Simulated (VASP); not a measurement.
# BaTe in VASP: notebook

The runs below take BaTe through single point, with PBE, r2SCAN.

Everything below comes from runs of VASP 6.6.1. Logs are shortened: lines on timing, memory, paths and dates and some standing lists are left out, and cuts for length are marked.

## Step 1: The cell of the first run

It takes space group R-3m (No. 166, trigonal). The conventional cell has a = 5.020 Å, b = 5.020 Å, c = 12.114 Å, α = 90.00°, β = 90.00°, γ = 120.00°. Within 4.6 Å of Ba (site symmetry -3m) lie 6 Te at 3.53 Å. Within 4.6 Å of Te (site symmetry -3m) lie 6 Ba at 3.53 Å.

## Step 2: Single point, PBE (strain trig of -0.005)

File INCAR:

```
SYSTEM = BaTe
PREC = Accurate
ENCUT = 520
EDIFF = 1E-6
ISMEAR = 0
SIGMA = 0.01
LREAL = .FALSE.
LASPH = .TRUE.
NELM = 100
ALGO = Normal
ISIF = 2
LWAVE = .FALSE.
LCHARG = .FALSE.
GGA = PE
NBANDS = 15
```

File KPOINTS:

```
Automatic mesh
0
G
  6 6 6
  0 0 0
```

File POSCAR:

```
BaTe
1.0
   -0.0353225587      3.5145945953      3.5145945953
    3.5145945953     -0.0353225587      3.5145945953
    3.5145945953      3.5145945953     -0.0353225587
Ba Te
1 1
Direct
    0.0000000000      0.0000000000      0.0000000000
    0.5000000000      0.5000000000      0.5000000000
```

Potentials or basis: VASP PAW PBE potentials, release 64 (Ba_sv, Te).

Launch:

```bash
cat potpaw_PBE.64/Ba_sv/POTCAR potpaw_PBE.64/Te/POTCAR > POTCAR
mpirun -np 1 vasp_std > vasp.out
```

OUTCAR:

```text
SYSTEM = BaTe
   PREC = Accurate
   ENCUT = 520
   EDIFF = 1E-6
   ISMEAR = 0
   LREAL = .FALSE.
   LASPH = .TRUE.
   NELM = 100
   ISIF = 2
   GGA = PE

 ion  position               nearest neighbor table
   1  0.000  0.000  0.000-   2 3.53   2 3.53   2 3.53   2 3.53   2 3.53   2 3.53
   2  0.500  0.500  0.500-   1 3.53   1 3.53   1 3.53   1 3.53   1 3.53   1 3.53

  LATTYP: Found a trigonal (rhomboedric) cell.
 ALAT       =     4.9705128530
 COS(alpha) =     0.4899250057

  Lattice vectors:

 A1 = (  -0.0353225587,   3.5145945953,   3.5145945953)
 A2 = (   3.5145945953,  -0.0353225587,   3.5145945953)
 A3 = (   3.5145945953,   3.5145945953,  -0.0353225587)

Analysis of symmetry for initial positions (statically):
=====================================================================
 Subroutine PRICEL returns:
 Original cell was already a primitive cell.

 Routine SETGRP: Setting up the symmetry group for a
 trigonal (rhombohedral) supercell.

 Subroutine GETGRP returns: Found 12 space group operations
 (whereof 12 operations were pure point group operations)
 out of a pool of 12 trial point group operations.

The static configuration has the point symmetry D_3d.

Analysis of symmetry for dynamics (positions and initial velocities):
=====================================================================
 Subroutine PRICEL returns:
 Original cell was already a primitive cell.

 Routine SETGRP: Setting up the symmetry group for a
 trigonal (rhombohedral) supercell.

 Subroutine GETGRP returns: Found 12 space group operations
 (whereof 12 operations were pure point group operations)
 out of a pool of 12 trial point group operations.

The dynamic configuration has the point symmetry D_3d.

 Subroutine INISYM returns: Found 12 space group operations
 (whereof 12 operations are pure point group operations),
 and found     1 'primitive' translations

----------------------------------------------------------------------------------------

                                     Primitive cell

  volume of cell :      88.1361

  direct lattice vectors                    reciprocal lattice vectors
    -0.035322559  3.514594595  3.514594595    -0.140137002  0.141559713  0.141559713
     3.514594595 -0.035322559  3.514594595     0.141559713 -0.140137002  0.141559713
     3.514594595  3.514594595 -0.035322559     0.141559713  0.141559713 -0.140137002

  length of vectors
     4.970512853  4.970512853  4.970512853     0.244369973  0.244369973  0.244369973

  position of ions in fractional coordinates (direct lattice)
     0.000000000  0.000000000  0.000000000
     0.500000000  0.500000000  0.500000000

  ion indices of the primitive-cell ions
   primitive index   ion index
                 1           1
                 2           2

----------------------------------------------------------------------------------------

 KPOINTS: Automatic mesh

Automatic generation of k-mesh.
 Grid dimensions read from file:
 generate k-points for:    6    6    6

 Generating k-lattice:

  Cartesian coordinates                     Fractional coordinates (reciprocal lattice)
    -0.023356167  0.023593285  0.023593285     0.166666667  0.000000000  0.000000000
     0.023593285 -0.023356167  0.023593285     0.000000000  0.166666667  0.000000000
     0.023593285  0.023593285 -0.023356167     0.000000000  0.000000000  0.166666667

  Length of vectors
     0.040728329  0.040728329  0.040728329

  Shift w.r.t. Gamma in fractional coordinates (k-lattice)
     0.000000000  0.000000000  0.000000000

 Subroutine IBZKPT returns following result:
 ===========================================

 Found     32 irreducible k-points:

 Following reciprocal coordinates:
            Coordinates               Weight
  0.000000  0.000000  0.000000      1.000000
  0.166667  0.000000  0.000000      6.000000
  0.333333  0.000000  0.000000      6.000000
  0.500000  0.000000 -0.000000      3.000000
  0.166667  0.166667 -0.000000      6.000000
  0.333333  0.166667 -0.000000     12.000000
[... 16 lines left out ...]
  0.500000  0.500000  0.166667      6.000000
 -0.333333  0.500000  0.166667     12.000000
 [... further k-points ...]
   k-points           NKPTS =     32   k-points in BZ     NKDIM =     32   number of bands    NBANDS=     15
   number of dos      NEDOS =    301   number of ions     NIONS =      2
   total plane-waves  NPLWV =  64000
   dimension x,y,z NGX =    40 NGY =   40 NGZ =   40
   dimension x,y,z NGXF=    80 NGYF=   80 NGZF=   80
   ions per type =               1   1
   NGX,Y,Z   is equivalent  to a cutoff of  13.38, 13.38, 13.38 a.u.
   NGXF,Y,Z  is equivalent  to a cutoff of  26.76, 26.76, 26.76 a.u.
 SYSTEM =  BaTe
   PREC   = accura    normal or accurate (medium, high low for compatibility)
   ISTART =      0    job   : 0-new  1-cont  2-samecut
   ICHARG =      2    charge: 1-file 2-atom 10-const
   ISPIN  =      1    spin polarized calculation?
   LNONCOLLINEAR =      F non collinear calculations
   LSORBIT =      F    spin-orbit coupling
   LASPH  =      T    aspherical Exc in radial PAW
   ENCUT  =  520.0 eV  38.22 Ry    6.18 a.u.   9.24  9.24  9.24*2*pi/ulx,y,z
   NELM   =    100;   NELMIN=  2; NELMDL= -5     # of ELM steps
   EDIFF  = 0.1E-05   stopping-criterion for ELM
   LREAL  =      F    real-space projection
   EDIFFG = 0.1E-04   stopping-criterion for IOM
   NSW    =      0    number of steps for IOM
   IBRION =     -1    ionic relax: 0-MD 1-quasi-New 2-CG
   NFREE  =      0    steps in history (QN), initial steepest desc. (CG)
   ISIF   =      2    stress and relaxation
   ISYM   =      2    0-nonsym 1-usesym 2-fastsym
   POTIM  = 0.5000    time-step for ionic-motion
   TEBEG  =    0.0;   TEEND  =   0.0 temperature during run
   PSTRESS=    0.0 pullay stress
   NELECT =      16.0000    total number of electrons
   NUPDOWN=      -1.0000    fix difference up-down
   EMIN   =  10.00;   EMAX   =-10.00  energy-range for DOS
   EFERMI =   0.00;   METHOD = LEGACY
   ISMEAR =     0;   SIGMA  =   0.01  broadening in eV -4-tet -1-fermi 0-gaus
   EFERMI_NEDOS =   21; number of points for ismear=-14 and -15
   IALGO  =     38    algorithm
   IMIX   =      4    mixing-type and parameters
     AMIX     =   0.40;   BMIX     =  1.00
     AMIX_MAG =   1.60;   BMIX_MAG =  1.00
  volume/ion in A,a.u.               =      44.07       297.39
  Fermi-wavevector in a.u.,A,eV,Ry     =   0.926965  1.751711 11.691010  0.859265
  Thomas-Fermi vector in A             =   2.052985
   LORBIT       =      0    0 simple, 1 ext, 2 COOP (PROOUT), +10 PAW based schemes
   GGA     = PE    functional components
   LHFCALC =     F    Hartree Fock is set to
   AEXX    =    0.0000 exact exchange contribution
   IVDW    =     0    specifies the selected vdW correction
   LEPSILON=     F    determine dielectric tensor
   LRPA    =     F    only Hartree local field effects (RPA)
 non-spin polarized calculation
 Gauss-broadening in eV      SIGMA  =   0.01
  energy-cutoff  :      520.00
  volume of cell :       88.14
 maximum number of plane-waves:      2403
 NGX is ok and might be reduce to    40
   NGX = 19   NGY = 19   NGZ = 19

 number of electron      16.0000000 magnetization

 Free energy of the ion-electron system (eV)
  ---------------------------------------------------
  ext. energy  EPLUGINS =         0.00000000
  ---------------------------------------------------
  free energy    TOTEN  =        -8.62728454 eV

  energy without entropy =       -8.62728454  energy(sigma->0) =       -8.62728454

 E-fermi :   2.1806     XC(G=0):  -8.1365

 val. band max:        2.1395231929   @ k =   0.0000   0.0000   0.0000
 cond. band min:       3.6839988387   @ k =   0.5000   0.5000  -0.0000
 fundamental gap:      1.5444756459
 Fermi energy:         2.1805767579

 k-point     1 :       0.0000    0.0000    0.0000
  band No.  band energies     occupation
      1     -24.9865      2.00000
      2     -10.1316      2.00000
      3     -10.1310      2.00000
      4     -10.1310      2.00000
      5      -7.3739      2.00000
      6       2.0919      2.00000
      7       2.0919      2.00000
      8       2.1395      2.00000
      9       4.8988      0.00000
     10       5.0148      0.00000
     11       5.0148      0.00000
     12       5.1281      0.00000
     13       5.6380      0.00000
     14       5.6380      0.00000
     15       9.0913      0.00000

 k-point     2 :       0.1667    0.0000    0.0000
  band No.  band energies     occupation
      1     -24.9838      2.00000
      2     -10.2343      2.00000
      3     -10.1346      2.00000
      4     -10.1332      2.00000
      5      -7.2026      2.00000
      6       1.3216      2.00000
      7       1.7348      2.00000
      8       1.7819      2.00000
      9       5.0740      0.00000
     10       5.3414      0.00000
     11       5.4243      0.00000
     12       5.9717      0.00000
     13       6.3570      0.00000
     14       6.3615      0.00000
     15       9.8656      0.00000

 k-point     3 :       0.3333    0.0000    0.0000
  band No.  band energies     occupation
      1     -24.9782      2.00000
      2     -10.4152      2.00000
      3     -10.1408      2.00000
      4     -10.1375      2.00000
      5      -6.8747      2.00000
      6       0.3315      2.00000
      7       1.2216      2.00000
      8       1.2750      2.00000
      9       5.5015      0.00000
     10       6.1619      0.00000
     11       6.2475      0.00000
     12       7.3174      0.00000
     13       7.9332      0.00000
     14       7.9334      0.00000
     15      10.0137      0.00000

 k-point     4 :       0.5000    0.0000   -0.0000
  band No.  band energies     occupation
      1     -24.9754      2.00000
      2     -10.4962      2.00000
      3     -10.1438      2.00000
      4     -10.1396      2.00000
      5      -6.7138      2.00000
      6      -0.0588      2.00000
      7       1.0181      2.00000
      8       1.0740      2.00000
      9       6.2669      0.00000
     10       6.7570      0.00000
     11       6.8733      0.00000
     12       7.0015      0.00000
     13       8.9520      0.00000
     14       9.0576      0.00000
     15       9.3487      0.00000
[... 307 lines left out ...]
 k-point    22 :      -0.1667    0.3333    0.1667
  band No.  band energies     occupation
      1     -24.9745      2.00000
      2     -10.3604      2.00000
      3     -10.2130      2.00000
      4     -10.1702      2.00000
      5      -6.9494      2.00000
      6       0.5115      2.00000
      7       1.2200      2.00000
      8       1.4201      2.00000
      9       4.9026      0.00000
     10       6.3915      0.00000
     11       6.9041      0.00000
     12       7.1391      0.00000
     13       7.6290      0.00000
     14       8.9445      0.00000
     15       9.4612      0.00000

 k-point    23 :       0.5000    0.5000    0.1667
  band No.  band energies     occupation
      1     -24.9723      2.00000
      2     -10.3348      2.00000
      3     -10.2232      2.00000
      4     -10.1911      2.00000
      5      -7.0562      2.00000
      6       0.8189      2.00000
      7       1.3187      2.00000
      8       1.5008      2.00000
      9       4.2500      0.00000
     10       6.9566      0.00000
     11       7.1088      0.00000
     12       7.4209      0.00000
     13       7.5126      0.00000
     14       7.7935      0.00000
     15       9.6792      0.00000

 k-point    24 :      -0.3333    0.5000    0.1667
  band No.  band energies     occupation
      1     -24.9715      2.00000
      2     -10.2897      2.00000
      3     -10.2477      2.00000
      4     -10.2331      2.00000
      5      -7.0416      2.00000
      6       1.0572      2.00000
      7       1.0599      2.00000
      8       1.3701      2.00000
      9       4.6822      0.00000
     10       6.6047      0.00000
     11       6.7265      0.00000
     12       7.2826      0.00000
     13       7.7622      0.00000
     14       8.4534      0.00000
     15      10.0699      0.00000

 [... further k-points ...]
[... 5 lines left out ...]
  --------------------------------------------------------------------------------------
  -------------------------------------------------------------------------------------
  Total        0.1669532      0.1669532      0.1669532      0.0600302      0.0600302      0.0600302
  in kB        3.0349499      3.0349499      3.0349499      1.0912556      1.0912556      1.0912556
  external PRESSURE =       3.0349499 kB  Pullay stress =       0.0000000 kB

 VOLUME and BASIS-vectors are now :
 -----------------------------------------------------------------------------
  energy-cutoff  :      520.00
  volume of cell :       88.14
      direct lattice vectors                 reciprocal lattice vectors
    -0.035322559  3.514594595  3.514594595    -0.140137002  0.141559713  0.141559713
     3.514594595 -0.035322559  3.514594595     0.141559713 -0.140137002  0.141559713
     3.514594595  3.514594595 -0.035322559     0.141559713  0.141559713 -0.140137002

 POSITION                                       TOTAL-FORCE (eV/Angst)
 -----------------------------------------------------------------------------------
      0.00000      0.00000      0.00000        -0.000000      0.000000     -0.000000
      3.49693      3.49693      3.49693         0.000000     -0.000000      0.000000
 -----------------------------------------------------------------------------------
    total drift:                                0.000000     -0.000000     -0.000000

  FREE ENERGIE OF THE ION-ELECTRON SYSTEM (eV)
  ---------------------------------------------------
  free  energy   TOTEN  =        -8.6272845363 eV

  energy  without entropy=       -8.6272845363  energy(sigma->0) =       -8.62728454
```

Run time: 44 s. Hardware: 1 thread of AMD EPYC 7R13 (Zen 3), shared host; peak memory 0.22 GiB.

Results:

| Item | Value |
| --- | --- |
| Free energy | -8.6273 eV |
| Pressure | 0.3 GPa |
| Band gap on the k mesh | 1.54 eV, indirect (least direct gap 1.94 eV) |

Stress tensor (GPa, compression positive):
```
0.30 0.11 0.11
0.11 0.30 0.11
0.11 0.11 0.30
```

Caveat: the cell differs from its parent crystal (strain trig of -0.005); spin-orbit coupling is left out, which moves the levels of the heavy elements.

(Continued in part 2 of 2.)
